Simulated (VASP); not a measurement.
# Sr2ZnBi2 (Pm) in VASP: single point with PBEsol

Aim: the single point of Sr2ZnBi2 with PBEsol.

Program: VASP 6.6.1. These are calculated values, not measurements. Logs are shortened: lines on timing, memory, paths and dates and some standing lists are left out, and cuts for length are marked.

**1. The cell of the first run**

Symmetry: Pm, No. 6, monoclinic system. The conventional cell has a = 4.638 Å, b = 8.330 Å, c = 4.727 Å, α = 90.00°, β = 113.37°, γ = 90.00°. Sr (site symmetry 1) has 6 Bi at 2.93 to 3.86 Å and 1 Sr at 3.46 Å and 3 Zn at 3.66 to 3.75 Å within 3.9 Å. Zn (site symmetry m) has 3 Bi at 2.47 to 2.98 Å within 3.3 Å. Bi (site symmetry m) has 6 Sr at 2.93 to 3.57 Å within 3.9 Å. Within 3.3 Å of Bi (site symmetry m) lie 3 Zn at 2.47 to 2.98 Å.

**2. Single point, PBEsol (strained and its atoms moved)**

File INCAR:

```
SYSTEM = Sr2ZnBi2
PREC = Accurate
ENCUT = 500
EDIFF = 1E-6
ISMEAR = 0
SIGMA = 0.1
LREAL = .False.
LASPH = .True.
NELM = 120
ALGO = Normal
ISIF = 2
LWAVE = .False.
LCHARG = .False.
GGA = PS
NBANDS = 39
GGA_COMPAT = .False.
```

File KPOINTS:

```
Automatic mesh
0
Gamma
  8 8 4
  0 0 0
```

File POSCAR:

```
Sr2ZnBi2
1.0
    4.6314431267      0.2458475664      0.0000000000
   -2.1028113254      4.2336728993      0.0000000000
    0.0000000000      0.0000000000      8.3299381218
Sr Zn Bi
2 1 2
Direct
    0.3279976801      0.6685540672      0.7075157220
    0.3279976801      0.6685540672      0.2924842780
   -0.0111762328      0.0260894512      0.0000000000
    0.0030139713     -0.0509671603      0.5000000000
    0.6855002346      0.3544362413      0.0000000000
```

Potentials or basis: VASP PAW PBE potentials, release 64 (Sr_sv, Zn, Bi_d).

Launch:

```sh
> cat potpaw_PBE.64/Sr_sv/POTCAR potpaw_PBE.64/Zn/POTCAR potpaw_PBE.64/Bi_d/POTCAR > POTCAR
> mpirun -np 1 vasp_std > vasp.out
```

OUTCAR:

```text
SYSTEM = Sr2ZnBi2
   PREC = Accurate
   ENCUT = 500
   EDIFF = 1E-6
   ISMEAR = 0
   LREAL = .False.
   LASPH = .True.
   NELM = 120
   ISIF = 2
   GGA = PS

 ion  position               nearest neighbor table
   1  0.328  0.669  0.708-   4 2.93   4 3.35   2 3.46   4 3.57   5 3.58   3 3.66   5 3.68   3 3.72
                             3 3.75   5 3.86   2 4.87
   2  0.328  0.669  0.292-   4 2.93   4 3.35   1 3.46   4 3.57   5 3.58   3 3.66   5 3.68   3 3.72
                             3 3.75   5 3.86   1 4.87
   3  0.989  0.026  0.000-   5 2.47   5 2.92   5 2.98   1 3.66   2 3.66   1 3.72   2 3.72   1 3.75
                             2 3.75
   4  0.003  0.949  0.500-   1 2.93   2 2.93   1 3.35   2 3.35   1 3.57   2 3.57
   5  0.686  0.354  0.000-   3 2.47   3 2.92   3 2.98   1 3.58   2 3.58   2 3.68   1 3.68   2 3.86
                             1 3.86

  LATTYP: Found a simple monoclinic cell.
 ALAT       =     4.6379636115
 B/A-ratio  =     1.7960335224
 C/A-ratio  =     1.0192263271
 COS(beta)  =    -0.3967388456

  Lattice vectors:

 A1 = (   4.6314431267,   0.2458475664,   0.0000000000)
 A2 = (   0.0000000000,   0.0000000000,  -8.3299381218)
 A3 = (  -2.1028113254,   4.2336728993,   0.0000000000)

Analysis of symmetry for initial positions (statically):
=====================================================================
 Subroutine PRICEL returns:
 Original cell was already a primitive cell.

 Routine SETGRP: Setting up the symmetry group for a
 simple monoclinic supercell.

 Subroutine GETGRP returns: Found  2 space group operations
 (whereof  2 operations were pure point group operations)
 out of a pool of  4 trial point group operations.

The static configuration has the point symmetry C_1h.

Analysis of symmetry for dynamics (positions and initial velocities):
=====================================================================
 Subroutine PRICEL returns:
 Original cell was already a primitive cell.

 Routine SETGRP: Setting up the symmetry group for a
 simple monoclinic supercell.

 Subroutine GETGRP returns: Found  2 space group operations
 (whereof  2 operations were pure point group operations)
 out of a pool of  4 trial point group operations.

The dynamic configuration has the point symmetry C_1h.

 Subroutine INISYM returns: Found  2 space group operations
 (whereof  2 operations are pure point group operations),
 and found     1 'primitive' translations

----------------------------------------------------------------------------------------

                                     Primitive cell

  volume of cell :     167.6399

  direct lattice vectors                    reciprocal lattice vectors
     4.631443127  0.245847566  0.000000000     0.210368983  0.104487590  0.000000000
    -2.102811325  4.233672899  0.000000000    -0.012216036  0.230133977  0.000000000
     0.000000000  0.000000000  8.329938122     0.000000000  0.000000000  0.120048911

  length of vectors
     4.637963612  4.727134617  8.329938122     0.234888837  0.230457976  0.120048911

  position of ions in fractional coordinates (direct lattice)
     0.327997680  0.668554067  0.707515722
     0.327997680  0.668554067  0.292484278
     0.988823767  0.026089451  0.000000000
     0.003013971  0.949032840  0.500000000
     0.685500235  0.354436241  0.000000000

  ion indices of the primitive-cell ions
   primitive index   ion index
                 1           1
                 2           2
                 3           3
                 4           4
                 5           5

----------------------------------------------------------------------------------------

 KPOINTS: Automatic mesh

Automatic generation of k-mesh.
 Grid dimensions read from file:
 generate k-points for:    8    8    4

 Generating k-lattice:

  Cartesian coordinates                     Fractional coordinates (reciprocal lattice)
     0.026296123  0.013060949  0.000000000     0.125000000  0.000000000  0.000000000
    -0.001527005  0.028766747  0.000000000     0.000000000  0.125000000  0.000000000
     0.000000000  0.000000000  0.030012228     0.000000000  0.000000000  0.250000000

  Length of vectors
     0.029361105  0.028807247  0.030012228

  Shift w.r.t. Gamma in fractional coordinates (k-lattice)
     0.000000000  0.000000000  0.000000000

 Subroutine IBZKPT returns following result:
 ===========================================

 Found    102 irreducible k-points:

 Following reciprocal coordinates:
            Coordinates               Weight
  0.000000  0.000000  0.000000      1.000000
  0.125000  0.000000  0.000000      2.000000
  0.250000  0.000000  0.000000      2.000000
  0.375000  0.000000  0.000000      2.000000
  0.500000  0.000000  0.000000      1.000000
  0.000000  0.125000  0.000000      2.000000
[... 16 lines left out ...]
  0.125000  0.375000  0.000000      2.000000
  0.250000  0.375000  0.000000      2.000000
 [... further k-points ...]
   k-points           NKPTS =    102   k-points in BZ     NKDIM =    102   number of bands    NBANDS=     39
   number of dos      NEDOS =    301   number of ions     NIONS =      5
   total plane-waves  NPLWV =  82944
   dimension x,y,z NGX =    36 NGY =   36 NGZ =   64
   dimension x,y,z NGXF=    72 NGYF=   72 NGZF=  128
   ions per type =               2   1   2
   NGX,Y,Z   is equivalent  to a cutoff of  12.90, 12.66, 12.77 a.u.
   NGXF,Y,Z  is equivalent  to a cutoff of  25.81, 25.32, 25.55 a.u.
 SYSTEM =  Sr2ZnBi2
   PREC   = accura    normal or accurate (medium, high low for compatibility)
   ISTART =      0    job   : 0-new  1-cont  2-samecut
   ICHARG =      2    charge: 1-file 2-atom 10-const
   ISPIN  =      1    spin polarized calculation?
   LNONCOLLINEAR =      F non collinear calculations
   LSORBIT =      F    spin-orbit coupling
   LASPH  =      T    aspherical Exc in radial PAW
   ENCUT  =  500.0 eV  36.75 Ry    6.06 a.u.   8.46  8.62 15.19*2*pi/ulx,y,z
   NELM   =    120;   NELMIN=  2; NELMDL= -5     # of ELM steps
   EDIFF  = 0.1E-05   stopping-criterion for ELM
   LREAL  =      F    real-space projection
   EDIFFG = 0.1E-04   stopping-criterion for IOM
   NSW    =      0    number of steps for IOM
   IBRION =     -1    ionic relax: 0-MD 1-quasi-New 2-CG
   NFREE  =      0    steps in history (QN), initial steepest desc. (CG)
   ISIF   =      2    stress and relaxation
   ISYM   =      2    0-nonsym 1-usesym 2-fastsym
   POTIM  = 0.5000    time-step for ionic-motion
   TEBEG  =    0.0;   TEEND  =   0.0 temperature during run
   PSTRESS=    0.0 pullay stress
   NELECT =      62.0000    total number of electrons
   NUPDOWN=      -1.0000    fix difference up-down
   EMIN   =  10.00;   EMAX   =-10.00  energy-range for DOS
   EFERMI =   0.00;   METHOD = LEGACY
   ISMEAR =     0;   SIGMA  =   0.10  broadening in eV -4-tet -1-fermi 0-gaus
   EFERMI_NEDOS =   21; number of points for ismear=-14 and -15
   IALGO  =     38    algorithm
   IMIX   =      4    mixing-type and parameters
     AMIX     =   0.40;   BMIX     =  1.00
     AMIX_MAG =   1.60;   BMIX_MAG =  1.00
  volume/ion in A,a.u.               =      33.53       226.26
  Fermi-wavevector in a.u.,A,eV,Ry     =   1.175113  2.220641 18.788154  1.380890
  Thomas-Fermi vector in A             =   2.311499
   LORBIT       =      0    0 simple, 1 ext, 2 COOP (PROOUT), +10 PAW based schemes
   GGA     = PS    functional components
   LHFCALC =     F    Hartree Fock is set to
   AEXX    =    0.0000 exact exchange contribution
   IVDW    =     0    specifies the selected vdW correction
   LEPSILON=     F    determine dielectric tensor
   LRPA    =     F    only Hartree local field effects (RPA)
 non-spin polarized calculation
 Gauss-broadening in eV      SIGMA  =   0.10
  energy-cutoff  :      500.00
  volume of cell :      167.64
 maximum number of plane-waves:      4287
 NGX is ok and might be reduce to    36
   NGX = 17   NGY = 17   NGZ = 31

 number of electron      61.9999983 magnetization

 Free energy of the ion-electron system (eV)
  ---------------------------------------------------
  ext. energy  EPLUGINS =         0.00000000
  ---------------------------------------------------
  free energy    TOTEN  =       -15.91656241 eV

  energy without entropy =      -15.90978058  energy(sigma->0) =      -15.91317149

 E-fermi :   3.4773     XC(G=0):  -9.1402

 val. band max:        3.4644888765   @ k =  -0.1250   0.1250   0.0000
 cond. band min:       3.4856712037   @ k =   0.0000   0.1250   0.0000
 fundamental gap:      0.0211823272
 Fermi energy:         3.4773107467

 k-point     1 :       0.0000    0.0000    0.0000
  band No.  band energies     occupation
      1     -31.7330      2.00000
      2     -31.6972      2.00000
      3     -19.0042      2.00000
      4     -18.9657      2.00000
      5     -18.8641      2.00000
      6     -18.8491      2.00000
[... 31 lines left out ...]
     38       7.0764      0.00000
     39       7.4482      0.00000

 k-point     2 :       0.1250    0.0000    0.0000
  band No.  band energies     occupation
      1     -31.7327      2.00000
      2     -31.6969      2.00000
      3     -19.0043      2.00000
      4     -18.9651      2.00000
      5     -18.8643      2.00000
      6     -18.8493      2.00000
[... 31 lines left out ...]
     38       7.0194      0.00000
     39       7.2541      0.00000

 k-point     3 :       0.2500    0.0000    0.0000
  band No.  band energies     occupation
      1     -31.7318      2.00000
      2     -31.6963      2.00000
      3     -19.0047      2.00000
      4     -18.9634      2.00000
      5     -18.8648      2.00000
      6     -18.8499      2.00000
[... 31 lines left out ...]
     38       7.2850      0.00000
     39       7.8862      0.00000

 k-point     4 :       0.3750    0.0000    0.0000
  band No.  band energies     occupation
      1     -31.7309      2.00000
      2     -31.6957      2.00000
      3     -19.0051      2.00000
      4     -18.9616      2.00000
      5     -18.8653      2.00000
      6     -18.8504      2.00000
[... 31 lines left out ...]
     38       7.8205      0.00000
     39       7.9143      0.00000
[... 754 lines left out ...]
     38       7.7621      0.00000
     39       8.0280      0.00000

 k-point    23 :       0.1250    0.3750    0.0000
  band No.  band energies     occupation
      1     -31.7311      2.00000
      2     -31.6957      2.00000
      3     -19.0042      2.00000
      4     -18.9634      2.00000
      5     -18.8656      2.00000
      6     -18.8500      2.00000
[... 31 lines left out ...]
     38       7.7186      0.00000
     39       7.8034      0.00000

 k-point    24 :       0.2500    0.3750    0.0000
  band No.  band energies     occupation
      1     -31.7304      2.00000
      2     -31.6953      2.00000
      3     -19.0050      2.00000
      4     -18.9614      2.00000
      5     -18.8660      2.00000
      6     -18.8504      2.00000
[... 31 lines left out ...]
     38       7.5193      0.00000
     39       7.5641      0.00000

 [... further k-points ...]
[... 5 lines left out ...]
  --------------------------------------------------------------------------------------
  -------------------------------------------------------------------------------------
  Total        4.9685501     -2.4735440      3.7493910     -4.7385224      0.0000000      0.0000000
  in kB       47.4857049    -23.6402932     35.8338892    -45.2872715      0.0000000      0.0000000
  external PRESSURE =      19.8931003 kB  Pullay stress =       0.0000000 kB

 VOLUME and BASIS-vectors are now :
 -----------------------------------------------------------------------------
  energy-cutoff  :      500.00
  volume of cell :      167.64
      direct lattice vectors                 reciprocal lattice vectors
     4.631443127  0.245847566  0.000000000     0.210368983  0.104487590  0.000000000
    -2.102811325  4.233672899  0.000000000    -0.012216036  0.230133977  0.000000000
     0.000000000  0.000000000  8.329938122     0.000000000  0.000000000  0.120048911

 POSITION                                       TOTAL-FORCE (eV/Angst)
 -----------------------------------------------------------------------------------
      0.11326      2.91108      5.89356         0.977255     -0.639534      1.341109
      0.11326      2.91108      2.43638         0.977255     -0.639534     -1.341109
      4.52482      0.35355      0.00000         1.409628     -0.770311      0.000000
     -1.98168      4.01864      4.16497        -1.921108      1.369637      0.000000
      2.42954      1.66910      0.00000        -1.443030      0.679742      0.000000
 -----------------------------------------------------------------------------------
    total drift:                                0.000081     -0.001272     -0.000000

  FREE ENERGIE OF THE ION-ELECTRON SYSTEM (eV)
  ---------------------------------------------------
  free  energy   TOTEN  =       -15.9165624062 eV

  energy  without entropy=      -15.9097805808  energy(sigma->0) =      -15.91317149
```

It took 20 min on 1 thread of Intel Xeon 8259CL, shared host; peak memory 0.71 GiB.

Results:

- Free energy: -15.9166 eV
- Pressure: 2.0 GPa
- Largest force: 2.359 eV/Å
- Band gap on the k mesh: zero (bands 31 and 32 overlap by 0.48 eV)

Forces on the atoms (eV/Å):
```
Sr   0.977 -0.640  1.341
Sr   0.977 -0.640 -1.341
Zn   1.410 -0.770  0.000
Bi  -1.921  1.370  0.000
Bi  -1.443  0.680  0.000
```

Stress tensor (GPa, compression positive):
```
 4.75 -4.53  0.00
-4.53 -2.36  0.00
 0.00  0.00  3.58
```

Caveat: the cell differs from its parent crystal (strained and its atoms moved); the stress differs along the axes, from -2 to 5 GPa; the PAW data sets were made with another functional, which shifts forces and pressure a little; spin-orbit coupling is left out, which moves the levels of the heavy elements.

The gap in the log of VASP goes by the Fermi energy; the results here count the filled bands.